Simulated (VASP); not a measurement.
Input of a VASP 6.6.1 run:

INCAR

```
SYSTEM = Ca3Mg
PREC     = Accurate       ! precision mode
ENCUT    = 520            ! plane-wave cutoff, eV
EDIFF    = 1E-6           ! SCF threshold, eV
ISMEAR   = 0              ! smearing method
SIGMA    = 0.1            ! smearing width, eV
LREAL    = .FALSE.        ! projectors in reciprocal space
LASPH    = .TRUE.         ! aspherical terms in the spheres
NELM     = 100            ! most SCF steps
ALGO     = Normal         ! electronic algorithm
ISIF     = 2              ! what is computed and relaxed
LWAVE    = .FALSE.        ! write WAVECAR
LCHARG   = .FALSE.        ! write CHGCAR
GGA      = PS             ! functional
NBANDS   = 24             ! bands
```

The input KPOINTS:

```
regular mesh
0
G
  7 7 2
  0 0 0
```

The input POSCAR:

```
Ca3Mg
1.0
    3.7517697239      0.0000000000      0.0000000000
   -1.8758848620      3.2491278901      0.0000000000
    0.0000000000      0.0000000000     11.9401053774
Ca Mg
3 1
Direct
    0.6666666667      0.3333333333      0.0000000000
    0.0000000000      0.0000000000      0.2704655700
    0.0000000000      0.0000000000      0.7295344300
    0.6666666667      0.3333333333      0.5000000000
```

Potentials or basis: VASP PAW PBE potentials, release 64 (Ca_sv, Mg).

Command:

```bash
$ cat potpaw_PBE.64/Ca_sv/POTCAR potpaw_PBE.64/Mg/POTCAR > POTCAR
$ mpirun -np 1 vasp_std > vasp.out
```

(1) What does it give for the largest force?

(2) Estimate the pressure.

(3) Estimate the band gap on the k mesh.

Answers

(1) 0.005 eV/Å.

(2) 0.0 GPa.

(3) zero (bands 16 and 17 overlap by 0.40 eV).

Caveat: the PAW data sets were made with another functional, which shifts forces and pressure a little.

The PBEsol single point behind this (4 atoms in its input) needed 28 s on one MPI rank of AMD EPYC 9R45 (Zen 5). The host was shared with other jobs, which can slow a run.
